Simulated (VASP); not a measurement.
# Li3ClO (Cm) in VASP: a series of runs

Li3ClO is run at these levels: PBEsol; tasks: single point.

Program: VASP 6.6.1. These are calculated values, not measurements. Logs are shortened: lines on timing, memory, paths and dates and some standing lists are left out, and cuts for length are marked.

**1. The cell of the first run**

The structure is monoclinic, space group Cm (No. 8). Conventional cell: a = 5.527 Å, b = 5.527 Å, c = 3.908 Å, α = 90.00°, β = 90.00°, γ = 90.00°. Within 2.3 Å of Li (site symmetry 1) lie 1 O at 1.73 Å. Li (site symmetry m) has 1 O at 1.57 Å within 2.1 Å. Within 3.6 Å of Cl (site symmetry m) lie 5 O at 2.76 to 3.55 Å and 12 Li at 2.76 Å. Within 2.1 Å of O (site symmetry m) lie 3 Li at 1.57 to 1.73 Å.

**2. Single point, PBEsol (atom 5 (O) moved by (-0.450, -0.450) A along [1 1 0] and z)**

INCAR reads:

```
SYSTEM = Li3ClO
  PREC = Accurate
  ENCUT = 520
  EDIFF = 1E-7
  ISMEAR = 0
  SIGMA = 0.05
  LREAL = .FALSE.
  LASPH = .TRUE.
  NELM = 100
  ALGO = Normal
  ISIF = 2
  LWAVE = .FALSE.
  LCHARG = .FALSE.
  GGA = PS
  NBANDS = 19
```

KPOINTS reads:

```
regular mesh
0
G
  6 6 6
  0 0 0
```

POSCAR reads:

```
Li3ClO
1.0
    3.9083370000      0.0000000000      0.0000000000
    0.0000000000      3.9083370000      0.0000000000
    0.0000000000      0.0000000000      3.9083370000
Li Cl O
3 1 1
Direct
    0.0000000000      0.5000000000      0.5000000000
    0.5000000000      0.0000000000      0.5000000000
    0.5000000000      0.5000000000      0.0000000000
    0.0000000000      0.0000000000      0.0000000000
    0.4185847967      0.4185847967      0.3848615153
```

Potentials or basis: VASP PAW PBE potentials, release 64 (Li_sv, Cl, O).

On the command line:

```
$ cat potpaw_PBE.64/Li_sv/POTCAR potpaw_PBE.64/Cl/POTCAR potpaw_PBE.64/O/POTCAR > POTCAR
$ mpirun -np 1 vasp_std > vasp.out
```

OUTCAR:

```text
SYSTEM = Li3ClO
   PREC = Accurate
   ENCUT = 520
   EDIFF = 1E-7
   ISMEAR = 0
   LREAL = .FALSE.
   LASPH = .TRUE.
   NELM = 100
   ISIF = 2
   GGA = PS

 ion  position               nearest neighbor table
   1  0.000  0.500  0.500-   5 1.73
   2  0.500  0.000  0.500-   5 1.73
   3  0.500  0.500  0.000-   5 1.57
   4  0.000  0.000  0.000-
   5  0.419  0.419  0.385-   3 1.57   2 1.73   1 1.73

  LATTYP: Found a simple cubic cell.
 ALAT       =     3.9083370000

  Lattice vectors:

 A1 = (   3.9083370000,   0.0000000000,   0.0000000000)
 A2 = (   0.0000000000,   3.9083370000,   0.0000000000)
 A3 = (   0.0000000000,   0.0000000000,   3.9083370000)

Analysis of symmetry for initial positions (statically):
=====================================================================
 Subroutine PRICEL returns:
 Original cell was already a primitive cell.

 Routine SETGRP: Setting up the symmetry group for a
 simple cubic supercell.

 Subroutine GETGRP returns: Found  2 space group operations
 (whereof  2 operations were pure point group operations)
 out of a pool of 48 trial point group operations.

The static configuration has the point symmetry C_1h.

Analysis of symmetry for dynamics (positions and initial velocities):
=====================================================================
 Subroutine PRICEL returns:
 Original cell was already a primitive cell.

 Routine SETGRP: Setting up the symmetry group for a
 simple cubic supercell.

 Subroutine GETGRP returns: Found  2 space group operations
 (whereof  2 operations were pure point group operations)
 out of a pool of 48 trial point group operations.

The dynamic configuration has the point symmetry C_1h.

 Subroutine INISYM returns: Found  2 space group operations
 (whereof  2 operations are pure point group operations),
 and found     1 'primitive' translations

----------------------------------------------------------------------------------------

                                     Primitive cell

  volume of cell :      59.7002

  direct lattice vectors                    reciprocal lattice vectors
     3.908337000  0.000000000  0.000000000     0.255863299  0.000000000  0.000000000
     0.000000000  3.908337000  0.000000000     0.000000000  0.255863299  0.000000000
     0.000000000  0.000000000  3.908337000     0.000000000  0.000000000  0.255863299

  length of vectors
     3.908337000  3.908337000  3.908337000     0.255863299  0.255863299  0.255863299

  position of ions in fractional coordinates (direct lattice)
     0.000000000  0.500000000  0.500000000
     0.500000000  0.000000000  0.500000000
     0.500000000  0.500000000  0.000000000
     0.000000000  0.000000000  0.000000000
     0.418584797  0.418584797  0.384861515

  ion indices of the primitive-cell ions
   primitive index   ion index
                 1           1
                 2           2
                 3           3
                 4           4
                 5           5

----------------------------------------------------------------------------------------

 KPOINTS: regular mesh

Automatic generation of k-mesh.
 Grid dimensions read from file:
 generate k-points for:    6    6    6

 Generating k-lattice:

  Cartesian coordinates                     Fractional coordinates (reciprocal lattice)
     0.042643883  0.000000000  0.000000000     0.166666667  0.000000000  0.000000000
     0.000000000  0.042643883  0.000000000     0.000000000  0.166666667  0.000000000
     0.000000000  0.000000000  0.042643883     0.000000000  0.000000000  0.166666667

  Length of vectors
     0.042643883  0.042643883  0.042643883

  Shift w.r.t. Gamma in fractional coordinates (k-lattice)
     0.000000000  0.000000000  0.000000000

 Subroutine IBZKPT returns following result:
 ===========================================

 Found     68 irreducible k-points:

 Following reciprocal coordinates:
            Coordinates               Weight
  0.000000  0.000000  0.000000      1.000000
  0.166667  0.000000  0.000000      4.000000
  0.000000  0.000000  0.166667      2.000000
  0.333333  0.000000  0.000000      4.000000
  0.000000  0.000000  0.333333      2.000000
  0.500000  0.000000  0.000000      2.000000
[... 16 lines left out ...]
 -0.333333  0.333333  0.000000      2.000000
 -0.333333  0.000000  0.333333      4.000000
 [... further k-points ...]
   k-points           NKPTS =     68   k-points in BZ     NKDIM =     68   number of bands    NBANDS=     19
   number of dos      NEDOS =    301   number of ions     NIONS =      5
   total plane-waves  NPLWV =  27000
   dimension x,y,z NGX =    30 NGY =   30 NGZ =   30
   dimension x,y,z NGXF=    60 NGYF=   60 NGZF=   60
   ions per type =               3   1   1
   NGX,Y,Z   is equivalent  to a cutoff of  12.76, 12.76, 12.76 a.u.
   NGXF,Y,Z  is equivalent  to a cutoff of  25.52, 25.52, 25.52 a.u.
 SYSTEM =  Li3ClO
   PREC   = accura    normal or accurate (medium, high low for compatibility)
   ISTART =      0    job   : 0-new  1-cont  2-samecut
   ICHARG =      2    charge: 1-file 2-atom 10-const
   ISPIN  =      1    spin polarized calculation?
   LNONCOLLINEAR =      F non collinear calculations
   LSORBIT =      F    spin-orbit coupling
   LASPH  =      T    aspherical Exc in radial PAW
   ENCUT  =  520.0 eV  38.22 Ry    6.18 a.u.   7.27  7.27  7.27*2*pi/ulx,y,z
   NELM   =    100;   NELMIN=  2; NELMDL= -5     # of ELM steps
   EDIFF  = 0.1E-06   stopping-criterion for ELM
   LREAL  =      F    real-space projection
   EDIFFG = 0.1E-05   stopping-criterion for IOM
   NSW    =      0    number of steps for IOM
   IBRION =     -1    ionic relax: 0-MD 1-quasi-New 2-CG
   NFREE  =      0    steps in history (QN), initial steepest desc. (CG)
   ISIF   =      2    stress and relaxation
   ISYM   =      2    0-nonsym 1-usesym 2-fastsym
   POTIM  = 0.5000    time-step for ionic-motion
   TEBEG  =    0.0;   TEEND  =   0.0 temperature during run
   PSTRESS=    0.0 pullay stress
   NELECT =      22.0000    total number of electrons
   NUPDOWN=      -1.0000    fix difference up-down
   EMIN   =  10.00;   EMAX   =-10.00  energy-range for DOS
   EFERMI =   0.00;   METHOD = LEGACY
   ISMEAR =     0;   SIGMA  =   0.05  broadening in eV -4-tet -1-fermi 0-gaus
   EFERMI_NEDOS =   21; number of points for ismear=-14 and -15
   IALGO  =     38    algorithm
   IMIX   =      4    mixing-type and parameters
     AMIX     =   0.40;   BMIX     =  1.00
     AMIX_MAG =   1.60;   BMIX_MAG =  1.00
  volume/ion in A,a.u.               =      11.94        80.58
  Fermi-wavevector in a.u.,A,eV,Ry     =   1.173700  2.217971 18.742996  1.377571
  Thomas-Fermi vector in A             =   2.310109
   LORBIT       =      0    0 simple, 1 ext, 2 COOP (PROOUT), +10 PAW based schemes
   GGA     = PS    functional components
   LHFCALC =     F    Hartree Fock is set to
   AEXX    =    0.0000 exact exchange contribution
   IVDW    =     0    specifies the selected vdW correction
   LEPSILON=     F    determine dielectric tensor
   LRPA    =     F    only Hartree local field effects (RPA)
 non-spin polarized calculation
 Gauss-broadening in eV      SIGMA  =   0.05
  energy-cutoff  :      520.00
  volume of cell :       59.70
 maximum number of plane-waves:      1640
 NGX is ok and might be reduce to    30
   NGX = 15   NGY = 15   NGZ = 15

 number of electron      21.9999974 magnetization

 Free energy of the ion-electron system (eV)
  ---------------------------------------------------
  ext. energy  EPLUGINS =         0.00000000
  ---------------------------------------------------
  free energy    TOTEN  =       -20.93035352 eV

  energy without entropy =      -20.93035352  energy(sigma->0) =      -20.93035352

 E-fermi :   2.0270     XC(G=0):  -9.2362

 val. band max:        1.7527821176   @ k =  -0.3333   0.3333   0.0000
 cond. band min:       5.7543892723   @ k =   0.0000   0.0000   0.0000
 fundamental gap:      4.0016071547
 Fermi energy:         2.0270416870

 k-point     1 :       0.0000    0.0000    0.0000
  band No.  band energies     occupation
      1     -41.3010      2.00000
      2     -41.2495      2.00000
      3     -40.9481      2.00000
      4     -13.4733      2.00000
      5     -12.3928      2.00000
      6      -1.3151      2.00000
[... 11 lines left out ...]
     18      13.9503      0.00000
     19      14.0533      0.00000

 k-point     2 :       0.1667    0.0000    0.0000
  band No.  band energies     occupation
      1     -41.2973      2.00000
      2     -41.2527      2.00000
      3     -40.9486      2.00000
      4     -13.4236      2.00000
      5     -12.4412      2.00000
      6      -1.4525      2.00000
[... 11 lines left out ...]
     18      13.1221      0.00000
     19      13.7530      0.00000

 k-point     3 :       0.0000    0.0000    0.1667
  band No.  band energies     occupation
      1     -41.3000      2.00000
      2     -41.2496      2.00000
      3     -40.9489      2.00000
      4     -13.4329      2.00000
      5     -12.4326      2.00000
      6      -1.4113      2.00000
[... 11 lines left out ...]
     18      13.4269      0.00000
     19      13.7065      0.00000

 k-point     4 :       0.3333    0.0000    0.0000
  band No.  band energies     occupation
      1     -41.2873      2.00000
      2     -41.2612      2.00000
      3     -40.9492      2.00000
      4     -13.3050      2.00000
      5     -12.5566      2.00000
      6      -1.6985      2.00000
[... 407 lines left out ...]
     18      13.6975      0.00000
     19      14.1799      0.00000

 k-point    23 :      -0.3333    0.3333    0.0000
  band No.  band energies     occupation
      1     -41.2785      2.00000
      2     -41.2675      2.00000
      3     -40.9503      2.00000
      4     -13.2168      2.00000
      5     -12.5907      2.00000
      6      -2.1011      2.00000
[... 11 lines left out ...]
     18      13.9235      0.00000
     19      14.6439      0.00000

 k-point    24 :      -0.3333    0.0000    0.3333
  band No.  band energies     occupation
      1     -41.2853      2.00000
      2     -41.2607      2.00000
      3     -40.9504      2.00000
      4     -13.2440      2.00000
      5     -12.5703      2.00000
      6      -2.0770      2.00000
[... 11 lines left out ...]
     18      13.9018      0.00000
     19      14.7727      0.00000

 [... further k-points ...]
[... 5 lines left out ...]
  --------------------------------------------------------------------------------------
  -------------------------------------------------------------------------------------
  Total        0.9405942      0.9405942      3.1977789     -0.1858958     -0.9884461     -0.9884462
  in kB       25.2427614     25.2427614     85.8189109     -4.9888936    -26.5269657    -26.5269662
  external PRESSURE =      45.4348112 kB  Pullay stress =       0.0000000 kB

 VOLUME and BASIS-vectors are now :
 -----------------------------------------------------------------------------
  energy-cutoff  :      520.00
  volume of cell :       59.70
      direct lattice vectors                 reciprocal lattice vectors
     3.908337000  0.000000000  0.000000000     0.255863299  0.000000000  0.000000000
     0.000000000  3.908337000  0.000000000     0.000000000  0.255863299  0.000000000
     0.000000000  0.000000000  3.908337000     0.000000000  0.000000000  0.255863299

 POSITION                                       TOTAL-FORCE (eV/Angst)
 -----------------------------------------------------------------------------------
      0.00000      1.95417      1.95417        -0.814613     -0.118412     -0.169062
      1.95417      0.00000      1.95417        -0.118412     -0.814613     -0.169062
      1.95417      1.95417      0.00000         0.307834      0.307834     -2.542426
      0.00000      0.00000      0.00000        -0.755818     -0.755818     -0.995166
      1.63597      1.63597      1.50417         1.381009      1.381009      3.875716
 -----------------------------------------------------------------------------------
    total drift:                                0.001093      0.001093     -0.000918

  FREE ENERGIE OF THE ION-ELECTRON SYSTEM (eV)
  ---------------------------------------------------
  free  energy   TOTEN  =       -20.9303535248 eV

  energy  without entropy=      -20.9303535248  energy(sigma->0) =      -20.93035352
```

It took 66 s on 1 thread of Intel Xeon Platinum 8259CL at 2.50GHz (Skylake/Cascade Lake), shared host; peak memory 0.2 GiB.

Results:

* Free energy: -20.9304 eV
* Largest force: 4.340 eV/Å
* Band gap on the k mesh: 4.00 eV, indirect (least direct gap 4.09 eV)

Forces on the atoms (eV/Å):
```
Li  -0.815 -0.118 -0.169
Li  -0.118 -0.815 -0.169
Li   0.308  0.308 -2.542
Cl  -0.756 -0.756 -0.995
O    1.381  1.381  3.876
```

Caveat: the cell differs from its parent crystal (atom 5 (O) moved by (-0.450, -0.450) A along [1 1 0] and z); the cutoff is under 1.25 times the usual one of these potentials, so pressure, stress and relaxed cells hold a basis-set (Pulay) error; the PAW data sets were made with another functional, which shifts forces and pressure a little. A k mesh can miss the band edges.

(Part 1 of 3 ends here.)
